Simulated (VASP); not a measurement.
# NbIn15O24 (a cell with a defect) in VASP: a series of runs

The runs below take NbIn15O24 (a cell with a defect) through single point, with LDA, r2SCAN, PBE.

All numbers are computed with VASP 6.6.1; they aren't measurements. Logs are shortened: lines on timing, memory, paths and dates and some standing lists are left out, and cuts for length are marked.

### Step 1. The cell of the first run

The cell holds a defect, 40 atoms: a = 8.910 Å, b = 8.910 Å, c = 8.910 Å, α = 109.47°, β = 109.47°, γ = 109.47°.

### Step 2. Single point, LDA, collinear spin

Contents of INCAR:

```
PREC = Accurate
ENCUT = 520
EDIFF = 1E-6
ISMEAR = -1
SIGMA = 0.01
LREAL = Auto
LASPH = T
NELM = 200
ALGO = Normal
ISIF = 2
LWAVE = F
LCHARG = F
ISPIN = 2
MAGMOM = 0.03 0.01 0.01 0.01 0.03 0.01 0.01 0.01 0.03 0.01 0.01 0.01 0.01 0.01 0.01 0.51 0 0 0.02 0.03 0.01 0.02 0.01 0.02 0.04 0.02 0.02 0.02 0.03 0.02 0.04 0.02 0.03 0.04 0.04 0.03 0.02 0.03 0 0.01
LORBIT = 11
NUPDOWN = 2.0
LMAXMIX = 4
NBANDS = 206
GGA_COMPAT = F
```

Contents of KPOINTS:

```
Automatic mesh
0
Gamma
  1 1 1
  0.25 0.25 0.25
```

Contents of POSCAR:

```
NbIn15O24
1.0
   -5.1442825144      5.1442825144      5.1442825144
    5.1442825144     -5.1442825144      5.1442825144
    5.1442825144      5.1442825144     -5.1442825144
In Nb O
15 1 24
Direct
    0.2792327582      0.5328417135      0.7481354297
    0.7180670970      0.4657766791      0.2502551097
   -0.0009207947      0.4999444163     -0.0001266090
   -0.0002289705     -0.0007491977      0.4996750871
    0.7478469074      0.2794301942      0.5324429964
    0.2508435960      0.7185752413      0.4660377064
    0.7839491509      0.0318932940      0.7500401082
    0.2165299358      0.9682992474      0.2499188411
    0.5327912920      0.7481535819      0.2793464418
    0.7498420202      0.7844679112      0.0315301633
    0.4996658311      0.0000211180     -0.0009450903
    0.2501831779      0.2167255268      0.9685580754
    0.4655495054      0.2508846691      0.7182366551
    0.9687252162      0.2507211479      0.2171709829
    0.0312787993      0.7498354057      0.7837359146
    0.5021810108      0.5024280896      0.5021439183
    0.5382506862      0.7593604139      0.5506148211
    0.7591343250      0.5494752569      0.5374651047
    0.5076222601      0.2386397441      0.9667231210
    0.7705593325      0.7237655688      0.2606618287
    0.2404106833      0.4559191979      0.4591315816
    0.2724456539      0.0066756497      0.0440529164
    0.4555126776      0.4586168754      0.2401794083
    0.9559217170      0.7286871659      0.9941416512
    0.7371874019      0.2300600908      0.2731237643
    0.9670121873      0.5082349643      0.2390505742
    0.2390766823      0.9671491122      0.5073217983
    0.0440079553      0.2726535903      0.0068600518
    0.0309507618      0.4929299570      0.7619349020
    0.7285360203      0.9946628782      0.9561187970
    0.2736308697      0.7368336154      0.2303942799
    0.9940795231      0.9561336053      0.7289178837
    0.7229937767      0.2614539047      0.7706284518
    0.2606419773      0.7716016460      0.7234883933
    0.2304212450      0.2731114910      0.7371566721
    0.4926887032      0.7623730325      0.0310964232
    0.0069363252      0.0443248198      0.2721650698
    0.7616567944      0.0309322241      0.4929270286
    0.5497215249      0.5387788538      0.7593167212
    0.4575688192      0.2412401985      0.4543586208
```

Potentials or basis: VASP PAW LDA potentials, release 64 (In_d, Nb_sv, O).

Launch:

```console
$ cat potpaw_LDA.64/In_d/POTCAR potpaw_LDA.64/Nb_sv/POTCAR potpaw_LDA.64/O/POTCAR > POTCAR
$ mpirun -np 1 vasp_std > vasp.out
```

OUTCAR:

```text
PREC = Accurate
   ENCUT = 520
   EDIFF = 1E-6
   ISMEAR = -1
   LREAL = Auto
   LASPH = T
   NELM = 200
   ISIF = 2
   ISPIN = 2
   LORBIT = 11
   NUPDOWN = 2.0

 ion  position               nearest neighbor table
   1  0.279  0.533  0.748-  35 2.17  29 2.17  36 2.22  34 2.26  21 2.30  39 2.36  11 3.41  15 3.41
                            16 3.42   6 3.43  13 3.43  10 3.45   3 3.88  14 3.88   9 3.89   4 3.89
   2  0.718  0.466  0.250-  20 2.15  26 2.16  19 2.21  25 2.23  18 2.27  23 2.29  11 3.40  16 3.41
                            14 3.41   9 3.43  12 3.43   5 3.43   3 3.87   4 3.89  13 3.89   6 3.90
   3  0.999  0.500  1.000-  28 2.21  24 2.21  29 2.21  26 2.22  31 2.23  33 2.24  15 3.40   6 3.40
                            14 3.40   5 3.41   7 3.41   8 3.42   2 3.87   1 3.88  13 3.89   9 3.89
   4  1.000  0.999  0.500-  37 2.21  32 2.21  38 2.22  27 2.23  35 2.23  20 2.24  13 3.40   7 3.40
                             8 3.40   9 3.40  10 3.42  12 3.42   6 3.88   5 3.88  15 3.89   2 3.89
   5  0.748  0.279  0.532-  25 2.17  38 2.18  29 2.22  33 2.26  40 2.31  18 2.36   3 3.41   7 3.41
                            16 3.42  13 3.43   2 3.43  15 3.45   4 3.88   8 3.88  11 3.89   9 3.89
   6  0.251  0.719  0.466-  34 2.15  27 2.17  26 2.21  31 2.23  17 2.27  21 2.29   3 3.40  16 3.41
                             8 3.42   1 3.43  14 3.43   9 3.43   4 3.88  11 3.89  13 3.90   7 3.90
   7  0.784  0.032  0.750-  30 2.15  17 2.20  38 2.23  32 2.23  33 2.25  28 2.26   4 3.40   5 3.41
                             3 3.41  12 3.42  14 3.42   9 3.45  10 3.87  15 3.88  11 3.89   6 3.90
   8  0.217  0.968  0.250-  22 2.15  40 2.19  37 2.23  27 2.24  31 2.25  24 2.25   4 3.40  15 3.42
                             3 3.42   6 3.42  10 3.42  13 3.43  12 3.88  14 3.88   5 3.88  11 3.89
   9  0.533  0.748  0.279-  31 2.16  36 2.17  38 2.22  20 2.25  23 2.30  17 2.37   4 3.40  10 3.41
                            16 3.42   2 3.43   6 3.43   7 3.45  11 3.88  12 3.88   1 3.89   5 3.89
  10  0.750  0.784  0.032-  24 2.15  39 2.20  36 2.23  30 2.23  20 2.25  37 2.26  11 3.40   9 3.41
                             4 3.42  14 3.42   8 3.42   1 3.45   7 3.87  15 3.87   3 3.89  13 3.90
  11  0.500  0.000  0.999-  22 2.21  30 2.21  36 2.21  19 2.22  25 2.23  34 2.24  10 3.40   2 3.40
                            12 3.40   1 3.41  15 3.42  14 3.42  13 3.88   9 3.88   6 3.89   7 3.89
  12  0.250  0.217  0.969-  28 2.16  23 2.19  22 2.23  19 2.24  35 2.25  32 2.25  11 3.40  13 3.42
                             7 3.42   4 3.42  15 3.42   2 3.43   8 3.88  14 3.88   9 3.88   3 3.89
  13  0.466  0.251  0.718-  33 2.15  19 2.17  27 2.21  35 2.22  39 2.28  40 2.30   4 3.40  16 3.41
                            12 3.42   5 3.43   1 3.43   8 3.43  11 3.88   3 3.89   2 3.89   6 3.90
  14  0.969  0.251  0.217-  37 2.16  21 2.19  28 2.23  26 2.24  25 2.24  30 2.25   3 3.40   2 3.41
                            10 3.42  11 3.42   7 3.42   6 3.43  12 3.88   8 3.88   1 3.88   4 3.89
  15  0.031  0.750  0.784-  32 2.15  18 2.20  29 2.23  24 2.23  34 2.24  22 2.26   3 3.40   1 3.41
                             8 3.42  11 3.42  12 3.42   5 3.45  10 3.87   7 3.88   4 3.89   2 3.90
  16  0.502  0.502  0.502-  17 2.07  39 2.07  18 2.08  40 2.09  23 2.10  21 2.10   6 3.41  13 3.41
                             2 3.41   9 3.42   5 3.42   1 3.42
  17  0.538  0.759  0.551-  16 2.07   7 2.20   6 2.27   9 2.37
  18  0.759  0.549  0.537-  16 2.08  15 2.20   2 2.27   5 2.36
  19  0.508  0.239  0.967-  13 2.17   2 2.21  11 2.22  12 2.24
  20  0.771  0.724  0.261-   2 2.15   4 2.24  10 2.25   9 2.25
  21  0.240  0.456  0.459-  16 2.10  14 2.19   6 2.29   1 2.30
  22  0.272  0.007  0.044-   8 2.15  11 2.21  12 2.23  15 2.26
[... 16 lines left out ...]
  39  0.550  0.539  0.759-  16 2.07  10 2.20  13 2.28   1 2.36
  40  0.458  0.241  0.454-  16 2.09   8 2.19  13 2.30   5 2.31

  LATTYP: Found a body centered cubic cell.
 ALAT       =    10.2885650288

  Lattice vectors:

 A1 = (  -5.1442825144,   5.1442825144,   5.1442825144)
 A2 = (   5.1442825144,  -5.1442825144,   5.1442825144)
 A3 = (   5.1442825144,   5.1442825144,  -5.1442825144)

Analysis of symmetry for initial positions (statically):
=====================================================================
 Subroutine PRICEL returns:
 Original cell was already a primitive cell.

 Routine SETGRP: Setting up the symmetry group for a
 body centered cubic supercell.

 Subroutine GETGRP returns: Found  1 space group operations
 (whereof  1 operations were pure point group operations)
 out of a pool of 48 trial point group operations.

The static configuration has the point symmetry C_1 .

Analysis of symmetry for dynamics (positions and initial velocities):
=====================================================================
 Subroutine PRICEL returns:
 Original cell was already a primitive cell.

 Routine SETGRP: Setting up the symmetry group for a
 body centered cubic supercell.

 Subroutine GETGRP returns: Found  1 space group operations
 (whereof  1 operations were pure point group operations)
 out of a pool of 48 trial point group operations.
[... 161 lines left out ...]
   ISPIN  =      2    spin polarized calculation?
   LNONCOLLINEAR =      F non collinear calculations
   LSORBIT =      F    spin-orbit coupling
   LASPH  =      T    aspherical Exc in radial PAW
   ENCUT  =  520.0 eV  38.22 Ry    6.18 a.u.  16.57 16.57 16.57*2*pi/ulx,y,z
   NELM   =    200;   NELMIN=  2; NELMDL= -5     # of ELM steps
   EDIFF  = 0.1E-05   stopping-criterion for ELM
   LREAL  =      T    real-space projection
   EDIFFG = 0.1E-04   stopping-criterion for IOM
   NSW    =      0    number of steps for IOM
   IBRION =     -1    ionic relax: 0-MD 1-quasi-New 2-CG
   NFREE  =      0    steps in history (QN), initial steepest desc. (CG)
   ISIF   =      2    stress and relaxation
   ISYM   =      2    0-nonsym 1-usesym 2-fastsym
   POTIM  = 0.5000    time-step for ionic-motion
   TEBEG  =    0.0;   TEEND  =   0.0 temperature during run
   PSTRESS=    0.0 pullay stress
   NELECT =     352.0000    total number of electrons
   NUPDOWN=       2.0000    fix difference up-down
   EMIN   =  10.00;   EMAX   =-10.00  energy-range for DOS
   EFERMI =   0.00;   METHOD = LEGACY
   ISMEAR =    -1;   SIGMA  =   0.01  broadening in eV -4-tet -1-fermi 0-gaus
   EFERMI_NEDOS =   21; number of points for ismear=-14 and -15
   IALGO  =     38    algorithm
   IMIX   =      4    mixing-type and parameters
     AMIX     =   0.40;   BMIX     =  1.00
     AMIX_MAG =   1.60;   BMIX_MAG =  1.00
  volume/ion in A,a.u.               =      13.61        91.87
  Fermi-wavevector in a.u.,A,eV,Ry     =   1.415503  2.674914 27.261311  2.003650
  Thomas-Fermi vector in A             =   2.536935
   LORBIT       =     11    0 simple, 1 ext, 2 COOP (PROOUT), +10 PAW based schemes
   GGA     = CA    functional components
   LHFCALC =     F    Hartree Fock is set to
   AEXX    =    0.0000 exact exchange contribution
   IVDW    =     0    specifies the selected vdW correction
   LEPSILON=     F    determine dielectric tensor
   LRPA    =     F    only Hartree local field effects (RPA)
 spin polarized calculation
  energy-cutoff  :      520.00
  volume of cell :      544.55
 maximum number of plane-waves:     14672
 NGX is ok and might be reduce to    70
   NGX = 33   NGY = 33   NGZ = 33

 number of electron     351.9999995 magnetization       1.9999675

 Free energy of the ion-electron system (eV)
  ---------------------------------------------------
  ext. energy  EPLUGINS =         0.00000000
  ---------------------------------------------------
  free energy    TOTEN  =      -263.51504603 eV

  energy without entropy =     -263.51465324  energy(sigma->0) =     -263.51484963

 E-fermi :   4.8248     XC(G=0): -11.3137

 val. band max:        7.7469648062   @ k =   0.2500   0.2500   0.2500
 cond. band min:       7.8557829639   @ k =   0.2500   0.2500   0.2500
 fundamental gap:      0.1088181577
 Fermi energy:         7.8054858933

 spin component 1

 k-point     1 :       0.2500    0.2500    0.2500
  band No.  band energies     occupation
      1     -49.0707      1.00000
      2     -25.4604      1.00000
      3     -25.4559      1.00000
      4     -25.2427      1.00000
      5     -12.3107      1.00000
      6     -12.2988      1.00000
[... 180 lines left out ...]
    187      10.1505      0.00000
    188      10.1614      0.00000
 Fermi energy:         4.8248211743

 spin component 2

 k-point     1 :       0.2500    0.2500    0.2500
  band No.  band energies     occupation
      1     -48.5996      1.00000
      2     -25.0358      1.00000
      3     -25.0276      1.00000
      4     -24.5918      1.00000
      5     -12.2809      1.00000
      6     -12.2661      1.00000
[... 180 lines left out ...]
    187      10.1991      0.00000
    188      10.2101      0.00000
 [bands above 188 left out]

------------------------ aborting loop because EDIFF is reached ----------------------------------------

  FORCE on cell =-STRESS in cart. coord.  units (eV):
  Direction    XX          YY          ZZ          XY          YZ          ZX
  --------------------------------------------------------------------------------------
  -------------------------------------------------------------------------------------
  Total      -30.5594492    -30.7875148    -30.6732626      0.3459560      0.3803888      0.4065164
  in kB      -89.9128326    -90.5838533    -90.2476974      1.0178810      1.1191902      1.1960633
  external PRESSURE =     -90.2481277 kB  Pullay stress =       0.0000000 kB

 VOLUME and BASIS-vectors are now :
 -----------------------------------------------------------------------------
  energy-cutoff  :      520.00
  volume of cell :      544.55
      direct lattice vectors                 reciprocal lattice vectors
    -5.144282514  5.144282514  5.144282514     0.000000000  0.097195284  0.097195284
     5.144282514 -5.144282514  5.144282514     0.097195284  0.000000000  0.097195284
     5.144282514  5.144282514 -5.144282514     0.097195284  0.097195284  0.000000000

 POSITION                                       TOTAL-FORCE (eV/Angst)
 -----------------------------------------------------------------------------------
      5.15326      2.54398      0.32892         0.083510     -0.001107      0.009977
     -0.01047      2.58524      4.80264        -0.074728     -0.001176     -0.000611
      2.57594      7.71132      2.56777         0.008425      0.004434     -0.009347
      2.56779      2.57315      7.71306        -0.010862      0.012467      0.002918
      0.32937      5.14871      2.54557         0.000545      0.076385     -0.005452
      4.80357     -0.00871      2.58953        -0.009718     -0.070430     -0.021170
[... 32 lines left out ...]
      3.84985      3.96243      1.69341        -0.150603     -0.231582      0.072274
      1.22449      3.45020      1.25752         0.229869     -0.023478      0.093494
 -----------------------------------------------------------------------------------
    total drift:                               -0.016517      0.001645     -0.011433

  FREE ENERGIE OF THE ION-ELECTRON SYSTEM (eV)
  ---------------------------------------------------
  free  energy   TOTEN  =      -263.5150460257 eV

  energy  without entropy=     -263.5146532358  energy(sigma->0) =     -263.51484963

 total charge

# of ion       s       p       d       tot
------------------------------------------
    1        0.701   0.589  10.017  11.307
    2        0.664   0.623  10.035  11.323
    3        0.664   0.613  10.034  11.311
    4        0.665   0.611  10.033  11.309
    5        0.701   0.589  10.017  11.306
    6        0.663   0.624  10.035  11.323
[... 32 lines left out ...]
   39        1.556   3.413   0.000   4.969
   40        1.556   3.413   0.000   4.970
--------------------------------------------------
tot         49.653  96.787 152.573 299.012

 magnetization (x)

# of ion       s       p       d       tot
------------------------------------------
    1        0.062   0.003   0.001   0.067
    2        0.015   0.003   0.001   0.019
    3        0.016   0.002   0.000   0.018
    4        0.017   0.002   0.000   0.019
    5        0.062   0.003   0.001   0.066
    6        0.013   0.003   0.001   0.017
[... 32 lines left out ...]
   39        0.002  -0.001   0.000   0.000
   40        0.003   0.004   0.000   0.006
--------------------------------------------------
tot          0.472   0.363   0.726   1.561
```

Run time: 26 min. Hardware: 1 thread of Intel Xeon 8259CL, shared host; peak memory 0.68 GiB.

Results:

* Free energy: -263.5150 eV
* Pressure: -9.0 GPa
* Largest force: 0.293 eV/Å
* Net moment: 2.00 μB per cell
* Site moments: In +0.07, +0.02, +0.01, +0.06 (each value once); Nb +0.73; O +0.00, -0.00, +0.02, +0.03, +0.01, +0.04 (each value once) μB
* Valence electrons inside the program's atomic spheres: In 11.31, 11.32 (each value once); Nb 10.38; O 4.97, 4.95, 4.94 (each value once)

Forces in eV/Å, atoms in the order of the input:
```
In   0.084 -0.001  0.010
In  -0.075 -0.001 -0.001
In   0.008  0.004 -0.009
In  -0.011  0.012  0.003
In   0.001  0.076 -0.005
In  -0.010 -0.070 -0.021
In   0.020  0.039  0.063
In   0.006 -0.035 -0.060
In  -0.003 -0.008  0.082
In   0.060  0.015  0.033
In  -0.003 -0.007  0.004
In  -0.075  0.000 -0.046
In  -0.021 -0.014 -0.057
In  -0.043 -0.084  0.001
In   0.038  0.066  0.019
Nb   0.008  0.009  0.012
O   -0.244  0.067 -0.130
O    0.099 -0.139 -0.239
O    0.103 -0.019 -0.105
O    0.103 -0.067 -0.046
O   -0.071  0.111  0.238
O   -0.079 -0.079 -0.018
O    0.134  0.235 -0.063
O    0.017  0.085  0.073
O    0.067 -0.110  0.081
O   -0.114  0.086 -0.019
O   -0.006 -0.115  0.082
O   -0.018 -0.089 -0.068
O    0.106 -0.090  0.013
O    0.078  0.075  0.022
O    0.092  0.033 -0.110
O    0.064  0.003  0.095
O   -0.092 -0.033  0.112
O   -0.060  0.120 -0.087
O   -0.094  0.061  0.053
O   -0.103  0.014  0.104
O   -0.060 -0.010 -0.101
O    0.018  0.112 -0.081
O   -0.151 -0.232  0.072
O    0.230 -0.023  0.093
```

Caveat: the k points lie up to 0.86 Å⁻¹ apart, too coarse for converged energies, forces and pressures; spin-orbit coupling is left out, which moves the levels of the heavy elements; the total moment is fixed, so each spin has its own Fermi level and the state may be an excited one.

(Part 1 of 2 ends here.)
